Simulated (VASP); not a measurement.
Crystal: AlAg.

```
Al Ag
1.0
    -2.92639    0.00000    0.00000
     0.00000    0.00000   -4.42760
     0.00000   -5.06865    0.00000
Al Ag
2 2
Direct
  0.50604 0.50535 0.50392
  0.99396 0.49465 0.99608
  0.99891 0.99583 0.32415
  0.50109 0.00417 0.84251
```

The cell comes from a database or a generator and needn't be the stable form of this composition.

The cell isn't the ideal one: a zone-boundary wave of random shape, sigma 0.02 Å.

* Program: VASP 6.6.1
* Task: relaxation of cell and atoms
* Functional: PBEsol
* Potentials or basis: VASP PAW PBE potentials, release 64 (Al, Ag)
* Cutoff: 600 eV
* k mesh: 9 × 6 × 5
* Occupations: methfessel-paxton, width 0.1 eV
* Spin: no spin polarisation

At the start: pressure -1.4 GPa; volume 16.42 Å³/atom.

How do energy, volume and symmetry change on relaxing?

Over 12 steps the energy falls by 11.6 meV/atom and the volume is 16.20 Å³/atom (-1.3 %); space group P-6m2 (No. 187, to 0.05 Å).

Step by step:
```csv
step,energy change (eV),largest force (eV/Å),pressure (GPa),volume (Å³)
1,0.0000,0.4166,-1.39,65.67
2,-0.0322,0.2492,0.85,64.32
3,-0.0339,0.2046,1.48,63.97
4,-0.0444,0.0810,-0.17,64.91
5,-0.0444,0.0786,-0.21,64.95
6,-0.0456,0.0463,-0.01,64.83
7,-0.0461,0.0204,0.15,64.72
8,-0.0461,0.0150,-0.14,64.87
9,-0.0462,0.0155,-0.06,64.83
10,-0.0462,0.0126,0.00,64.80
11,-0.0462,0.0113,0.03,64.78
12,-0.0463,0.0083,-0.02,64.80
```

Final structure:
```
CELL_PARAMETERS angstrom
-2.93660 0.00001 0.00015
0.00018 0.00005 -4.32469
0.00003 -5.10241 0.00003
ATOMIC_POSITIONS crystal
Al 0.50118 0.49984 0.50006
Al 0.99885 0.50017 0.00025
Ag 0.00082 0.99988 0.33314
Ag 0.49916 0.00011 0.83322
```

Caveat: the PAW data sets were made with another functional, which shifts forces and pressure a little.

Timing: the PBEsol cell relaxation behind this (4 atoms in its input) took 14 min on one MPI rank of Intel Xeon Platinum 8488C (Sapphire Rapids). Command: `mpirun -np 1 vasp_std > vasp.out`. The host was shared, so the time is rough.
